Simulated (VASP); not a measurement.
# GaPPt5 (P4/mmm) in VASP: further runs

The runs below take GaPPt5 through single point, with PBEsol.

Program: VASP 6.6.1. These are calculated values, not measurements. Logs are shortened: lines on timing, memory, paths and dates and some standing lists are left out, and cuts for length are marked.

## (1) The cell of the first run

It takes space group P4/mmm (No. 123, tetragonal). Conventional cell: a = 3.898 Å, b = 3.898 Å, c = 6.849 Å, α = 90.00°, β = 90.00°, γ = 90.00°. Within 3.6 Å of Ga (site symmetry 4/mmm) lie 12 Pt at 2.76 to 2.78 Å. P (site symmetry 4/mmm) has 8 Pt at 2.42 Å within 3.2 Å. Within 3.2 Å of Pt (site symmetry 2mm) lie 2 P at 2.42 Å and 7 Pt at 2.76 to 2.87 Å and 2 Ga at 2.78 Å. Within 3.6 Å of Pt (site symmetry 4/mmm) lie 4 Ga at 2.76 Å and 8 Pt at 2.78 Å and 2 P at 3.42 Å.

## (2) Single point, PBEsol

Contents of INCAR:

```
  PREC = Accurate
  ENCUT = 520
  EDIFF = 1E-7
  ISMEAR = 0
  SIGMA = 0.1
  LREAL = False
  LASPH = True
  NELM = 80
  ALGO = Normal
  ISIF = 2
  LWAVE = False
  LCHARG = False
  GGA = PS
  NBANDS = 43
```

Contents of KPOINTS:

```
Automatic mesh
0
Gamma
  10 10 6
```

Contents of POSCAR:

```
GaPPt5
1.0
    3.8983252962      0.0000000000      0.0000000000
    0.0000000000      3.8983252962      0.0000000000
    0.0000000000      0.0000000000      6.8490498280
Ga P Pt
1 1 5
Direct
    0.5000000000      0.5000000000      0.0000000000
    0.0000000000      0.0000000000      0.5000000000
    0.0000000000      0.5000000000      0.2902725916
    0.0000000000      0.5000000000      0.7097274084
    0.5000000000      0.0000000000      0.2902725916
    0.5000000000      0.0000000000      0.7097274084
    0.0000000000      0.0000000000      0.0000000000
```

Potentials or basis: VASP PAW PBE potentials, release 64 (Ga_d, P, Pt).

Command:

```bash
cat potpaw_PBE.64/Ga_d/POTCAR potpaw_PBE.64/P/POTCAR potpaw_PBE.64/Pt/POTCAR > POTCAR
mpirun -np 1 vasp_std > vasp.out
```

OUTCAR:

```text
PREC = Accurate
   ENCUT = 520
   EDIFF = 1E-7
   ISMEAR = 0
   LREAL = False
   LASPH = True
   NELM = 80
   ISIF = 2
   GGA = PS

 ion  position               nearest neighbor table
   1  0.500  0.500  0.000-   7 2.76   7 2.76   7 2.76   7 2.76   3 2.78   5 2.78   6 2.78   4 2.78
                             3 2.78   4 2.78   5 2.78   6 2.78
   2  0.000  0.000  0.500-   3 2.42   4 2.42   5 2.42   6 2.42   3 2.42   4 2.42   5 2.42   6 2.42

   3  0.000  0.500  0.290-   2 2.42   2 2.42   5 2.76   5 2.76   5 2.76   5 2.76   7 2.78   1 2.78
                             1 2.78   7 2.78   4 2.87
   4  0.000  0.500  0.710-   2 2.42   2 2.42   6 2.76   6 2.76   6 2.76   6 2.76   7 2.78   1 2.78
                             1 2.78   7 2.78   3 2.87
   5  0.500  0.000  0.290-   2 2.42   2 2.42   3 2.76   3 2.76   3 2.76   3 2.76   7 2.78   1 2.78
                             7 2.78   1 2.78   6 2.87
   6  0.500  0.000  0.710-   2 2.42   2 2.42   4 2.76   4 2.76   4 2.76   4 2.76   7 2.78   1 2.78
                             7 2.78   1 2.78   5 2.87
   7  0.000  0.000  0.000-   1 2.76   1 2.76   1 2.76   1 2.76   6 2.78   3 2.78   3 2.78   4 2.78
                             4 2.78   5 2.78   6 2.78   5 2.78

  LATTYP: Found a simple tetragonal cell.
 ALAT       =     3.8983252962
 C/A-ratio  =     1.7569210642

  Lattice vectors:

 A1 = (   3.8983252962,   0.0000000000,   0.0000000000)
 A2 = (   0.0000000000,   3.8983252962,   0.0000000000)
 A3 = (   0.0000000000,   0.0000000000,   6.8490498280)

Analysis of symmetry for initial positions (statically):
=====================================================================
 Subroutine PRICEL returns:
 Original cell was already a primitive cell.

 Routine SETGRP: Setting up the symmetry group for a
 simple tetragonal supercell.

 Subroutine GETGRP returns: Found 16 space group operations
 (whereof 16 operations were pure point group operations)
 out of a pool of 16 trial point group operations.

The static configuration has the point symmetry D_4h.

Analysis of symmetry for dynamics (positions and initial velocities):
=====================================================================
 Subroutine PRICEL returns:
 Original cell was already a primitive cell.

 Routine SETGRP: Setting up the symmetry group for a
 simple tetragonal supercell.

 Subroutine GETGRP returns: Found 16 space group operations
 (whereof 16 operations were pure point group operations)
 out of a pool of 16 trial point group operations.

The dynamic configuration has the point symmetry D_4h.

 Subroutine INISYM returns: Found 16 space group operations
 (whereof 16 operations are pure point group operations),
 and found     1 'primitive' translations

----------------------------------------------------------------------------------------

                                     Primitive cell

  volume of cell :     104.0846

  direct lattice vectors                    reciprocal lattice vectors
     3.898325296  0.000000000  0.000000000     0.256520409  0.000000000  0.000000000
     0.000000000  3.898325296  0.000000000     0.000000000  0.256520409  0.000000000
     0.000000000  0.000000000  6.849049828     0.000000000  0.000000000  0.146005654

  length of vectors
     3.898325296  3.898325296  6.849049828     0.256520409  0.256520409  0.146005654

  position of ions in fractional coordinates (direct lattice)
     0.500000000  0.500000000  0.000000000
     0.000000000  0.000000000  0.500000000
     0.000000000  0.500000000  0.290272592
     0.000000000  0.500000000  0.709727408
     0.500000000  0.000000000  0.290272592
     0.500000000  0.000000000  0.709727408
     0.000000000  0.000000000  0.000000000

  ion indices of the primitive-cell ions
   primitive index   ion index
                 1           1
                 2           2
                 3           3
                 4           4
                 5           5
                 6           6
                 7           7

[... 57 lines left out ...]
 cond. band min:      10.8221672023   @ k =   0.5000   0.1000   0.0000
 fundamental gap:      0.0480958633
 Fermi energy:        10.8193474085

 k-point     1 :       0.0000    0.0000    0.0000
  band No.  band energies     occupation
      1      -4.3821      2.00000
      2      -4.3758      2.00000
      3      -4.3650      2.00000
      4      -4.3588      2.00000
      5      -4.3588      2.00000
      6      -3.2725      2.00000
[... 35 lines left out ...]
     42      16.0799      0.00000
     43      16.0799      0.00000

 k-point     2 :       0.1000    0.0000    0.0000
  band No.  band energies     occupation
      1      -4.3783      2.00000
      2      -4.3736      2.00000
      3      -4.3621      2.00000
      4      -4.3594      2.00000
      5      -4.3584      2.00000
      6      -3.2037      2.00000
[... 35 lines left out ...]
     42      16.0335      0.00000
     43      16.4600      0.00000

 k-point     3 :       0.2000    0.0000    0.0000
  band No.  band energies     occupation
      1      -4.3701      2.00000
      2      -4.3677      2.00000
      3      -4.3611      2.00000
      4      -4.3575      2.00000
      5      -4.3531      2.00000
      6      -3.0160      2.00000
[... 35 lines left out ...]
     42      16.9773      0.00000
     43      17.3939      0.00000

 k-point     4 :       0.3000    0.0000    0.0000
  band No.  band energies     occupation
      1      -4.3632      2.00000
      2      -4.3623      2.00000
      3      -4.3604      2.00000
      4      -4.3564      2.00000
      5      -4.3398      2.00000
      6      -2.7674      2.00000
[... 863 lines left out ...]
     42      16.4475      0.00000
     43      16.4475      0.00000

 k-point    23 :       0.1000    0.0000    0.1667
  band No.  band energies     occupation
      1      -4.3781      2.00000
      2      -4.3736      2.00000
      3      -4.3620      2.00000
      4      -4.3596      2.00000
      5      -4.3585      2.00000
      6      -3.1713      2.00000
[... 35 lines left out ...]
     42      15.9585      0.00000
     43      16.7306      0.00000

 k-point    24 :       0.2000    0.0000    0.1667
  band No.  band energies     occupation
      1      -4.3698      2.00000
      2      -4.3677      2.00000
      3      -4.3615      2.00000
      4      -4.3576      2.00000
      5      -4.3531      2.00000
      6      -2.9897      2.00000
[... 35 lines left out ...]
     42      16.7887      0.00000
     43      17.4580      0.00000

 [... further k-points ...]

------------------------ aborting loop because EDIFF is reached ----------------------------------------

  FORCE on cell =-STRESS in cart. coord.  units (eV):
  Direction    XX          YY          ZZ          XY          YZ          ZX
  --------------------------------------------------------------------------------------
  -------------------------------------------------------------------------------------
  Total       -0.0035948     -0.0035948     -0.0083432      0.0000000     -0.0000000      0.0000000
  in kB       -0.0553356     -0.0553356     -0.1284269      0.0000000     -0.0000000      0.0000000
  external PRESSURE =      -0.0796994 kB  Pullay stress =       0.0000000 kB

 VOLUME and BASIS-vectors are now :
 -----------------------------------------------------------------------------
  energy-cutoff  :      520.00
  volume of cell :      104.08
      direct lattice vectors                 reciprocal lattice vectors
     3.898325296  0.000000000  0.000000000     0.256520409  0.000000000  0.000000000
     0.000000000  3.898325296  0.000000000     0.000000000  0.256520409  0.000000000
     0.000000000  0.000000000  6.849049828     0.000000000  0.000000000  0.146005654

 POSITION                                       TOTAL-FORCE (eV/Angst)
 -----------------------------------------------------------------------------------
      1.94916      1.94916      0.00000         0.000000     -0.000000      0.000000
      0.00000      0.00000      3.42452         0.000000     -0.000000      0.000000
      0.00000      1.94916      1.98809        -0.000000     -0.000000     -0.016789
      0.00000      1.94916      4.86096         0.000000     -0.000000      0.016789
      1.94916      0.00000      1.98809         0.000000      0.000000     -0.016789
      1.94916      0.00000      4.86096         0.000000      0.000000      0.016789
      0.00000      0.00000      0.00000         0.000000     -0.000000      0.000000
 -----------------------------------------------------------------------------------
    total drift:                                0.000000      0.000000     -0.000000

  FREE ENERGIE OF THE ION-ELECTRON SYSTEM (eV)
  ---------------------------------------------------
  free  energy   TOTEN  =       -47.3315154009 eV

  energy  without entropy=      -47.3269631295  energy(sigma->0) =      -47.32923927
```

Wall time 6.5 min (1 thread of Oxide Virtual Turin-like, shared host); peak memory 0.4 GiB.

What came out:

```
Free energy            : -47.3315 eV
Pressure               : 0.0 GPa
Largest force          : 0.017 eV/Å
Band gap on the k mesh : zero (bands 34 and 35 overlap by 1.10 eV)
```

Forces on the atoms (eV/Å):
```
Ga   0.000  0.000  0.000
P    0.000  0.000  0.000
Pt   0.000  0.000 -0.017
Pt   0.000  0.000  0.017
Pt   0.000  0.000 -0.017
Pt   0.000  0.000  0.017
Pt   0.000  0.000  0.000
```

Caveat: the PAW data sets were made with another functional, which shifts forces and pressure a little; spin-orbit coupling is left out, which moves the levels of the heavy elements.

## (3) Single point, PBEsol (15.32 Å³/atom)

This run uses another cell than the first one, of 15.32 Å³/atom.

Contents of INCAR:

```
  PREC = Accurate
  ENCUT = 520
  EDIFF = 1E-6
  ISMEAR = 0
  SIGMA = 0.1
  LREAL = F
  LASPH = T
  NELM = 80
  ALGO = Normal
  ISIF = 2
  LWAVE = F
  LCHARG = T
  GGA = PS
  LELF = T
  LVHAR = T
  NBANDS = 43
```

Contents of KPOINTS:

```
regular mesh
0
Gamma
  10 10 6
```

Contents of POSCAR:

```
GaPPt5
1.0
    3.9347421110      0.0000000000      0.0000000000
    0.0000000000      3.9347421110      0.0000000000
    0.0000000000      0.0000000000      6.9245436297
Ga P Pt
1 1 5
Direct
    0.5000000000      0.5000000000      0.0000000000
    0.0000000000      0.0000000000      0.5000000000
    0.0000000000      0.5000000000      0.2904861197
    0.0000000000      0.5000000000      0.7095138803
    0.5000000000      0.0000000000      0.2904861197
    0.5000000000      0.0000000000      0.7095138803
    0.0000000000      0.0000000000      0.0000000000
```

Potentials or basis: VASP PAW PBE potentials, release 64 (Ga_d, P, Pt).

Command:

```bash
cat potpaw_PBE.64/Ga_d/POTCAR potpaw_PBE.64/P/POTCAR potpaw_PBE.64/Pt/POTCAR > POTCAR
mpirun -np 1 vasp_std > vasp.out
```

Wall time 7.3 min (1 thread of Oxide Virtual Turin-like, shared host); peak memory 0.42 GiB.

Results (log left out):

```yaml
Free_energy: -47.2657 eV
Pressure: -6.7 GPa
Largest_force: 0.012 eV/Å
Band_gap_on_the_k_mesh: zero (bands 34 and 35 overlap by 1.03 eV)
```

Forces in eV/Å, atoms in the order of the input:
```
Ga   0.000  0.000  0.000
P    0.000  0.000  0.000
Pt   0.000  0.000 -0.012
Pt   0.000  0.000  0.012
Pt   0.000  0.000 -0.012
Pt   0.000  0.000  0.012
Pt   0.000  0.000  0.000
```

Stress tensor (GPa, compression positive):
```
-6.69  0.00  0.00
 0.00 -6.69  0.00
 0.00  0.00 -6.80
```

Levels at points of the mesh, in eV from the Fermi level:
```
           k point  band 30  band 31  band 32  band 33  band 34  band 35  band 36  band 37  band 38  band 39
(0.00, 0.00, 0.00)    -1.37    -1.21    -0.97    -0.97     0.09     0.13     1.56     1.64     4.13     4.13
(0.50, 0.00, 0.00)    -2.22    -2.15    -1.41    -1.24    -0.86     0.03     0.52     2.01     3.05     4.03
(0.50, 0.50, 0.00)    -2.03    -1.58    -1.44    -1.00    -0.45    -0.45     0.12     0.88     0.88     2.65
(0.00, 0.00, 0.50)    -1.30    -0.29     0.09     0.13     0.37     1.63     1.63     2.02     2.02     2.85
(0.50, 0.00, 0.50)    -2.20    -2.12    -1.79    -1.65    -0.79     1.13     1.96     2.42     3.08     3.28
(0.50, 0.50, 0.50)    -2.13    -2.01    -1.48    -0.93    -0.40     0.60     0.60     0.76     0.76     3.94
```

Caveat: the cell stands under tension; the PAW data sets were made with another functional, which shifts forces and pressure a little; spin-orbit coupling is left out, which moves the levels of the heavy elements.

## (4) Single point, PBEsol (15.76 Å³/atom)

This run uses another cell than the first one, of 15.76 Å³/atom.

Contents of INCAR:

```
PREC = Accurate ; ENCUT = 520
EDIFF = 1E-6 ; ISMEAR = 0
SIGMA = 0.1 ; LREAL = False
LASPH = True ; NELM = 60
ALGO = Normal ; ISIF = 2
LWAVE = False ; LCHARG = True
GGA = PS ; LELF = True
LVHAR = True ; NBANDS = 43
```

Contents of KPOINTS:

```
Automatic mesh
0
Gamma
  10 10 6
```

Contents of POSCAR:

```
GaPPt5
1.0
    3.9713580396      0.0000000000      0.0000000000
    0.0000000000      3.9713580396      0.0000000000
    0.0000000000      0.0000000000      6.9954274597
Ga P Pt
1 1 5
Direct
    0.5000000000      0.5000000000      0.0000000000
    0.0000000000      0.0000000000      0.5000000000
    0.0000000000      0.5000000000      0.2907708753
    0.0000000000      0.5000000000      0.7092291247
    0.5000000000      0.0000000000      0.2907708753
    0.5000000000      0.0000000000      0.7092291247
    0.0000000000      0.0000000000      0.0000000000
```

Command:

```bash
cat potpaw_PBE.64/Ga_d/POTCAR potpaw_PBE.64/P/POTCAR potpaw_PBE.64/Pt/POTCAR > POTCAR
mpirun -np 1 vasp_std > vasp.out
```

It took 5.6 min on 1 thread of Oxide Virtual Turin-like, shared host; peak memory 0.42 GiB.

Results (log left out):

```
Free energy            : -47.0805 eV
Pressure               : -12.3 GPa
Largest force          : 0.013 eV/Å
Band gap on the k mesh : zero (bands 34 and 35 overlap by 0.99 eV)
```

Forces on the atoms (eV/Å):
```
Ga   0.000  0.000  0.000
P    0.000  0.000  0.000
Pt   0.000  0.000 -0.013
Pt   0.000  0.000  0.013
Pt   0.000  0.000 -0.013
Pt   0.000  0.000  0.013
Pt   0.000  0.000  0.000
```

Levels at points of the mesh, in eV from the Fermi level:
| k point | band 32 | band 33 | band 34 | band 35 | band 36 | band 37 |
| --- | --- | --- | --- | --- | --- | --- |
| (0.00, 0.00, 0.00) | -0.89 | -0.89 | 0.07 | 0.11 | 1.46 | 1.62 |
| (0.50, 0.00, 0.00) | -1.36 | -1.20 | -0.84 | 0.01 | 0.50 | 1.96 |
| (0.50, 0.50, 0.00) | -1.39 | -0.95 | -0.44 | -0.44 | 0.21 | 0.84 |
| (0.00, 0.00, 0.50) | 0.07 | 0.11 | 0.35 | 1.67 | 1.67 | 1.94 |
| (0.50, 0.00, 0.50) | -1.72 | -1.59 | -0.78 | 1.04 | 1.85 | 2.32 |
| (0.50, 0.50, 0.50) | -1.42 | -0.91 | -0.38 | 0.57 | 0.57 | 0.73 |

Caveat: the cell stands under tension; the PAW data sets were made with another functional, which shifts forces and pressure a little; spin-orbit coupling is left out, which moves the levels of the heavy elements.

## (5) Single point, PBEsol (16.36 Å³/atom)

This run uses another cell than the first one, of 16.36 Å³/atom.

Contents of INCAR:

```
SYSTEM = GaPPt5
ALGO = Normal
EDIFF = 1E-6
ENCUT = 520
GGA = PS
ISIF = 2
ISMEAR = 0
LASPH = .True.
LCHARG = .True.
LELF = .True.
LREAL = .False.
LVHAR = .True.
LWAVE = .False.
NBANDS = 43
NELM = 100
PREC = Accurate
SIGMA = 0.1
```

Contents of KPOINTS:

```
k-points
0
Gamma
  10 10 6
  0 0 0
```

Contents of POSCAR:

```
GaPPt5
1.0
    4.0175975255      0.0000000000      0.0000000000
    0.0000000000      4.0175975255      0.0000000000
    0.0000000000      0.0000000000      7.0932669952
Ga P Pt
1 1 5
Direct
    0.5000000000      0.5000000000      0.0000000000
    0.0000000000      0.0000000000      0.5000000000
    0.0000000000      0.5000000000      0.2912245945
    0.0000000000      0.5000000000      0.7087754055
    0.5000000000      0.0000000000      0.2912245945
    0.5000000000      0.0000000000      0.7087754055
    0.0000000000      0.0000000000      0.0000000000
```

Command:

```bash
cat potpaw_PBE.64/Ga_d/POTCAR potpaw_PBE.64/P/POTCAR potpaw_PBE.64/Pt/POTCAR > POTCAR
mpirun -np 1 vasp_std > vasp.out
```

Wall time 8 min (1 thread of Oxide Virtual Turin-like, shared host); peak memory 0.43 GiB.

Results (log left out):

* Free energy: -46.6833 eV
* Pressure: -18.2 GPa
* Largest force: 0.007 eV/Å
* Band gap on the k mesh: zero (bands 34 and 35 overlap by 0.92 eV)

Forces in eV/Å, atoms in the order of the input:
```
Ga   0.000  0.000  0.000
P    0.000  0.000  0.000
Pt   0.000  0.000 -0.007
Pt   0.000  0.000  0.007
Pt   0.000  0.000 -0.007
Pt   0.000  0.000  0.007
Pt   0.000  0.000  0.000
```

Stress tensor (GPa, compression positive):
```
-18.17   0.00   0.00
  0.00 -18.17   0.00
  0.00   0.00 -18.26
```

Levels at points of the mesh, in eV from the Fermi level:
```tsv
k point	band 31	band 32	band 33	band 34	band 35	band 36	band 37	band 38
(0.00, 0.00, 0.00)	-1.11	-0.78	-0.78	0.06	0.10	1.34	1.60	3.96
(0.50, 0.00, 0.00)	-1.96	-1.29	-1.16	-0.81	-0.01	0.48	1.91	2.75
(0.50, 0.50, 0.00)	-1.45	-1.31	-0.89	-0.42	-0.42	0.31	0.79	0.79
(0.00, 0.00, 0.50)	-0.29	0.06	0.09	0.32	1.71	1.71	1.85	1.85
(0.50, 0.00, 0.50)	-1.92	-1.64	-1.51	-0.76	0.94	1.71	2.19	2.82
(0.50, 0.50, 0.50)	-1.75	-1.35	-0.88	-0.36	0.54	0.54	0.70	0.70
```

Caveat: the cell stands under tension; the PAW data sets were made with another functional, which shifts forces and pressure a little; spin-orbit coupling is left out, which moves the levels of the heavy elements.

## (6) Summary

```csv
cell,gap on the mesh (eV),pressure (GPa),largest force (eV/Å)
"a = 3.898, b = 3.898, c = 6.849 Å, 7 atoms",none,0.0,0.02
"a = 3.935, b = 3.935, c = 6.925 Å, 7 atoms",none,-6.7,0.01
"a = 3.971, b = 3.971, c = 6.995 Å, 7 atoms",none,-12.3,0.01
"a = 4.018, b = 4.018, c = 7.093 Å, 7 atoms",none,-18.2,0.01
```

Alike in all rows: task single point; level PBEsol; potentials or basis VASP PAW PBE potentials, release 64 (Ga_d, P, Pt); no spin polarisation; k mesh 10 × 10 × 6; cutoff (eV) 520; smearing gaussian 0.1 eV.

Caveats: the PAW data sets were made with another functional, which shifts forces and pressure a little; spin-orbit coupling is left out, which moves the levels of the heavy elements; the cell stands under tension (at least some runs).

Absolute energies hang on the potentials; compare differences alone.
